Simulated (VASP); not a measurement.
# A vacancy on the Sn site in SnPHO3, part 11 of 17

How easily does a vacancy on the Sn site form in SnPHO3? The host is relaxed first, then a supercell is run with and without the defect. The start is a cell from a database of measured crystal structures.

VASP 6.6.1, plane waves and PAW; the level of theory is named at each step.

So far. Step 12 (Going on with the relaxation): The 3 first neighbours (O) lie 2.19 Å from the site on average (2.16 to 2.22) in the perfect crystal and 2.59 Å on average after the relaxation (+18.5 %, spread from 2.29 to 2.93 Å). Step 12 (Going on with the relaxation): Levels at the Fermi energy are partly filled: the carrier is shared among close levels or spread over a band.

### 13. Relaxing the defect, charge 2

This step: PBEsol; plane waves and PAW (Sn, P, O, H) (VASP 6.6.1).

This cell carries charge +2, set by NELECT and balanced by a uniform background.

File INCAR:

```
SYSTEM = Sn3P4H4O12
PREC = Normal
ENCUT = 400
EDIFF = 1E-05
NELM = 120
ISMEAR = 0
SIGMA = 0.05
LREAL = Auto
ALGO = Fast
GGA = PS
NELECT = 106
NBANDS = 76
LORBIT = 11
LWAVE = True
LCHARG = .FALSE.
NCORE = 4
LASPH = .TRUE.
IBRION = 2
NSW = 50
ISIF = 2
EDIFFG = -0.03
POTIM = 0.4
MAXMIX = 40
ISYM = 0
```

File POSCAR:

```
Sn3P4H4O12
1.0
    3.5198677283     -6.0019108099     -0.0608272727
    3.5198677283      6.0019108099     -0.0608272727
   -4.9286754234      0.0000000000      8.0123231586
Sn P O H
3 4 12 4
Direct
    0.9637650000      0.2339792000      0.7746734200
    0.2339792000      0.9637650000      0.0246734200
    0.2339792000      0.9637650000      0.5246734200
    0.3563232000      0.6339173000      0.1953285500
    0.3619746800      0.6346825000      0.6965400600
    0.6346825000      0.3619746800      0.4465400600
    0.6346825000      0.3619746800      0.9465400600
    0.2037503800      0.5990796800      0.2899642100
    0.2026789600      0.5963559300      0.7883983700
    0.5896336200      0.1873123400      0.0325962400
    0.5963559300      0.2026789600      0.5383983700
    0.4300106000      0.8591836700      0.1652734300
    0.4300106000      0.8591836700      0.6652734300
    0.8615324600      0.4335737000      0.4220632500
    0.8591836700      0.4300106000      0.9152734300
    0.2425996500      0.3900313300      0.0382652800
    0.2344556400      0.3875281400      0.5420592300
    0.3867581200      0.2400941000      0.2927734900
    0.3900313300      0.2425996500      0.7882652800
    0.5971475100      0.7068709800      0.3084144400
    0.5971475100      0.7068709800      0.8084144400
    0.7068709800      0.5971475100      0.0584144400
    0.7068709800      0.5971475100      0.5584144400
```

File KPOINTS:

```
Automatic mesh
0
Gamma
2 2 2
0 0 0
```

PAW data sets: Sn, P, O and H (PBE family, release 64).

Command:

```sh
$ mpirun -np 4 vasp_std
```

What it wrote:

```text
[... set-up lines as in an earlier step ...]
 entering main loop
       N       E                     dE             d eps       ncg     rms          rms(c)
DAV:   1     0.567893190702E+03    0.56789E+03   -0.44218E+04  1216   0.101E+03
DAV:   2    -0.106073160961E+03   -0.67397E+03   -0.64957E+03  1528   0.258E+02
DAV:   3    -0.160622047527E+03   -0.54549E+02   -0.53969E+02  1448   0.784E+01
DAV:   4    -0.161570704372E+03   -0.94866E+00   -0.94450E+00  1520   0.106E+01
DAV:   5    -0.161595682535E+03   -0.24978E-01   -0.24941E-01  1544   0.159E+00BRMIX: very serious problems
 the old and the new charge density differ
 old charge density:   108.00000 new  106.00000
    0.394E+01
RMM:   6    -0.144684813529E+03    0.16911E+02   -0.50142E+01  1216   0.211E+01    0.199E+01
RMM:   7    -0.145674435311E+03   -0.98962E+00   -0.76350E+00  1217   0.853E+00    0.126E+01
RMM:   8    -0.143966656792E+03    0.17078E+01   -0.16323E+00  1216   0.392E+00    0.616E+00
RMM:   9    -0.144361927806E+03   -0.39527E+00   -0.10409E+00  1216   0.302E+00    0.794E+00
[...]
RMM:  16    -0.143808095416E+03   -0.17343E-03   -0.53571E-04  1265   0.637E-02    0.722E-02
RMM:  17    -0.143808121918E+03   -0.26502E-04   -0.16474E-04  1210   0.374E-02    0.472E-02
RMM:  18    -0.143808131643E+03   -0.97248E-05   -0.44292E-05  1018   0.185E-02
   1 F= -.14380813E+03 E0= -.14380073E+03  d E =-.143808E+03
[... from here on, the cycles between the ionic steps are left out ...]
   2 F= -.14424421E+03 E0= -.14423815E+03  d E =-.436078E+00
   5 F= -.14476062E+03 E0= -.14475217E+03  d E =-.406061E+00
   9 F= -.14533325E+03 E0= -.14532583E+03  d E =-.227714E+00
  13 F= -.14586265E+03 E0= -.14585680E+03  d E =-.238110E+00
  17 F= -.14638504E+03 E0= -.14637910E+03  d E =-.285878E+00
  21 F= -.14664237E+03 E0= -.14663631E+03  d E =-.822963E-01
  25 F= -.14698497E+03 E0= -.14697955E+03  d E =-.985360E-01
  29 F= -.14722985E+03 E0= -.14722396E+03  d E =-.704434E-01
  33 F= -.14737365E+03 E0= -.14736913E+03  d E =-.487439E-01
  37 F= -.14756874E+03 E0= -.14756873E+03  d E =-.615533E-01
  41 F= -.14785222E+03 E0= -.14785222E+03  d E =-.739733E-01
  45 F= -.14798656E+03 E0= -.14798656E+03  d E =-.445614E-01
  49 F= -.14806835E+03 E0= -.14806835E+03  d E =-.288735E-01
  50 F= -.14807854E+03 E0= -.14807854E+03  d E =-.390650E-01
[...]
writing wavefunctions
```

It took 5.4 min on 4 MPI ranks of Intel Xeon 6975P-C (Granite Rapids), shared host; peak memory 0.64 GiB.

OUTCAR, selected parts (step 13):

```text
 ion  position               nearest neighbor table
   1  0.964  0.234  0.775-  15 2.16   9 2.18  16 2.22  11 2.76   5 3.27
   2  0.234  0.964  0.025-  10 2.15  12 2.16  18 2.26   9 2.76   7 3.27
   3  0.234  0.964  0.525-  13 2.16  11 2.18  19 2.22   8 2.74   6 3.27
   4  0.356  0.634  0.195-  20 1.45  12 1.53   8 1.54  16 1.54
   5  0.362  0.635  0.697-  21 1.42  17 1.52  13 1.53   9 1.55   1 3.27
   6  0.635  0.362  0.447-  23 1.42  14 1.51  18 1.53  11 1.55   3 3.27
   7  0.635  0.362  0.947-  22 1.42  15 1.53  19 1.54  10 1.59   2 3.27
   8  0.204  0.599  0.290-   4 1.54   3 2.74
   9  0.203  0.596  0.788-   5 1.55   1 2.18   2 2.76
  10  0.590  0.187  0.033-   7 1.59   2 2.15
  11  0.596  0.203  0.538-   6 1.55   3 2.18   1 2.76
  12  0.430  0.859  0.165-   4 1.53   2 2.16
  13  0.430  0.859  0.665-   5 1.53   3 2.16
  14  0.862  0.434  0.422-   6 1.51
  15  0.859  0.430  0.915-   7 1.53   1 2.16
[...]
22  0.707  0.597  0.058-   7 1.42
  23  0.707  0.597  0.558-   6 1.42

 k-point     1 :       0.0000    0.0000    0.0000
  band No.  band energies     occupation
    ...
     49      -0.4762      2.00000
     50      -0.3670      2.00000
     51      -0.2903      2.00000
     52       0.0311      2.00000
     53       0.6731      2.00000
     54       2.4109      0.00000
     55       2.5543      0.00000
     56       5.4894      0.00000
     57       5.7978      0.00000
     58       6.1482      0.00000
    ...

  Total      -32.3579493    -18.9337622    -24.1462667      2.4979747     -2.1628570     -1.3617476
  in kB     -154.7849080    -90.5700365   -115.5041575     11.9491129    -10.3460705     -6.5139475
  external PRESSURE =    -120.2863673 kB  Pullay stress =       0.0000000 kB

 POSITION                                       TOTAL-FORCE (eV/Angst)
 -----------------------------------------------------------------------------------
      0.47449     -4.19422      6.08490         0.078277     -0.026394      0.037724
      4.63032      3.39199      0.43902         0.279939      0.105317      0.564625
      1.49572      3.71005      4.05333        -0.079229     -0.101883     -0.092095
      2.30554      1.69643      1.67159         0.090271      0.055676      0.145503
      0.02018      1.54540      5.74034        -0.370173     -0.245845     -0.484210
      1.45683     -1.58229      3.56603         0.202591      0.049182     -0.183378
     -1.07635     -1.49719      7.10503        -0.006357     -0.165967      0.243242
      1.58553      3.00909      2.21205         0.020256      0.032377     -0.199233
     -0.78525      2.60162      6.67572         0.025398     -0.080877     -0.203983
      2.98490     -2.43167     -0.00329         0.215790     -0.063180     -0.214320
      0.29552     -2.45591      4.12663        -0.121270      0.011734      0.051487
      3.85513      1.94186      1.50103        -0.070448      0.030858     -0.014995
      1.40958      2.08564      5.24288        -0.213394      0.068775     -0.017732
      2.91487     -1.98318      3.91930        -0.062546      0.009249     -0.068449
[...]
-----------------------------------------------------------------------------------
    total drift:                                0.025547      0.005571     -0.006377

  FREE ENERGIE OF THE ION-ELECTRON SYSTEM (eV)
  ---------------------------------------------------
  free  energy   TOTEN  =      -148.0785418359 eV

  energy  without entropy=     -148.0785418359  energy(sigma->0) =     -148.07854184

[... 4 parts as in an earlier step ...]

[... 11 further parts left out ...]
[key lines of the parts left out:]
E-fermi :   1.3185
```

CONTCAR:

```
Sn3P4H4O12
   1.00000000000000
     3.5198677282999999   -6.0019108099000000   -0.0608272727000000
     3.5198677282999999    6.0019108099000000   -0.0608272727000000
    -4.9286754233999996    0.0000000000000000    8.0123231585999992
  Sn              P               O               H
     3     4    12     4
Direct
     0.9549482168270435    0.2561346431107595    0.7686370047249549
     0.4210053860590527    0.9861570239604791    0.0654760792927296
     0.2636664441447811    0.8818110084794482    0.5145827429510497
     0.3373330626943770    0.6199811812515836    0.2158954005173991
     0.3811389369623662    0.6386240995861744    0.7241802995739153
     0.6559330402115324    0.3923015497574848    0.4530263733581586
     0.5976999743736616    0.3482483495855190    0.8939438706788234
     0.1723348680521836    0.6736904910551859    0.2825042992298341
     0.2601212551296676    0.6935858937059138    0.8404224502180919
     0.6308478138474798    0.2256978454131963    0.0060922531148172
     0.6114855407891743    0.2022973376936415    0.5212133479710949
     0.5243077348523503    0.8478488048394169    0.1977570964327483
     0.4916844906500360    0.8391804888433509    0.6644552026779852
     0.9298720880897284    0.5994475871547662    0.5007697304329957
     0.8388496151134931    0.4896122196839562    0.8832815887685406
     0.1724897122948797    0.3752712226314852    0.0538583292547618
     0.1735667735027303    0.3723510327988143    0.5873156960919619
     0.4738204062187095    0.2501355963871595    0.2569615079766520
     0.3458383457198983    0.1494423823393945    0.7205485774477631
     0.5137151077629200    0.6429237916429681    0.3504942290272024
     0.6031527358834227    0.6868915237488844    0.8355604597724512
     0.5406120500850381    0.5029105706841148    0.9728448617613475
     0.5600006207354798    0.5151824656463100    0.5114093587247062
```

Step by step (22 of 50):

| step | energy less that of the first step (eV) | largest force (eV/Å) |
| --- | --- | --- |
| 1 | 0.0000 | 2.6672 |
| 3 | -0.5464 | 2.2348 |
| 6 | -1.2832 | 1.0820 |
| 8 | -1.5251 | 1.2337 |
| 10 | -1.7716 | 1.1414 |
| 13 | -2.0545 | 1.4141 |
| 15 | -2.2910 | 2.0646 |
| 17 | -2.5769 | 1.0184 |
| 20 | -2.7519 | 1.6769 |
| 22 | -2.9325 | 0.9281 |
| 24 | -3.0783 | 1.4521 |
| 27 | -3.3104 | 0.8953 |
| 29 | -3.4217 | 0.5767 |
| 31 | -3.4972 | 0.5499 |
| 34 | -3.5990 | 1.1950 |
| 36 | -3.6991 | 1.0739 |
| 38 | -3.8241 | 1.0087 |
| 41 | -4.0441 | 0.5981 |
| 43 | -4.1174 | 0.6552 |
| 45 | -4.1784 | 0.4796 |
| 48 | -4.2313 | 0.7648 |
| 50 | -4.2704 | 0.6572 |

The atoms that moved most (Å):

| atom | dx | dy | dz | length |
| --- | --- | --- | --- | --- |
| Sn2 | 0.536 | -0.988 | 0.314 | 1.167 |
| O14 | 0.436 | 0.585 | 0.616 | 0.956 |
| H22 | -0.495 | 0.432 | -0.670 | 0.938 |
| H20 | -0.726 | 0.117 | 0.346 | 0.813 |
| H23 | -0.574 | 0.390 | -0.363 | 0.783 |
| O18 | 0.518 | -0.462 | -0.293 | 0.754 |
| O12 | 0.132 | -0.634 | 0.255 | 0.696 |
| Sn3 | -0.134 | -0.670 | -0.078 | 0.688 |

The relaxed structure:

```cif
data_structure
_symmetry_space_group_name_H-M 'P 1'
_symmetry_Int_Tables_number 1
_cell_length_a 6.9582
_cell_length_b 6.9582
_cell_length_c 9.4069
_cell_angle_alpha 105.812
_cell_angle_beta 105.812
_cell_angle_gamma 119.213
_cell_volume 334.94
loop_
_atom_site_label
_atom_site_type_symbol
_atom_site_fract_x
_atom_site_fract_y
_atom_site_fract_z
_atom_site_occupancy
Sn1 Sn 0.95495 0.25613 0.76864 1
Sn2 Sn 0.42101 0.98616 0.06548 1
Sn3 Sn 0.26367 0.88181 0.51458 1
P4 P 0.33733 0.61998 0.21590 1
P5 P 0.38114 0.63862 0.72418 1
P6 P 0.65593 0.39230 0.45303 1
P7 P 0.59770 0.34825 0.89394 1
O8 O 0.17233 0.67369 0.28250 1
O9 O 0.26012 0.69359 0.84042 1
O10 O 0.63085 0.22570 0.00609 1
O11 O 0.61149 0.20230 0.52121 1
O12 O 0.52431 0.84785 0.19776 1
O13 O 0.49168 0.83918 0.66446 1
O14 O 0.92987 0.59945 0.50077 1
O15 O 0.83885 0.48961 0.88328 1
O16 O 0.17249 0.37527 0.05386 1
O17 O 0.17357 0.37235 0.58732 1
O18 O 0.47382 0.25014 0.25696 1
O19 O 0.34584 0.14944 0.72055 1
H20 H 0.51372 0.64292 0.35049 1
H21 H 0.60315 0.68689 0.83556 1
H22 H 0.54061 0.50291 0.97284 1
H23 H 0.56000 0.51518 0.51141 1
```

The run used up its steps with a largest force of 0.66 eV/Å at its last finished step, so it is continued.

(Continued in part 12 of 17.)

[Lines on the potential files, build, host, timing and source positions are cut from VASP's logs without a mark.]

[Logs are printed without paths, hosts, clocks, repeated set-up lines and the standing remarks that a program may print on its own settings, such as how far it seeks lower states.]

[Hosts, paths, dates, database ids (printed as entryN), source tags and the programs' standing remarks are cut or masked in the printed files.]

[In band tables of VASP the shares of atoms and orbitals are scaled to a sum of 1 inside the atoms' spheres.]

[Runs that stopped without an error message from VASP are left out.]
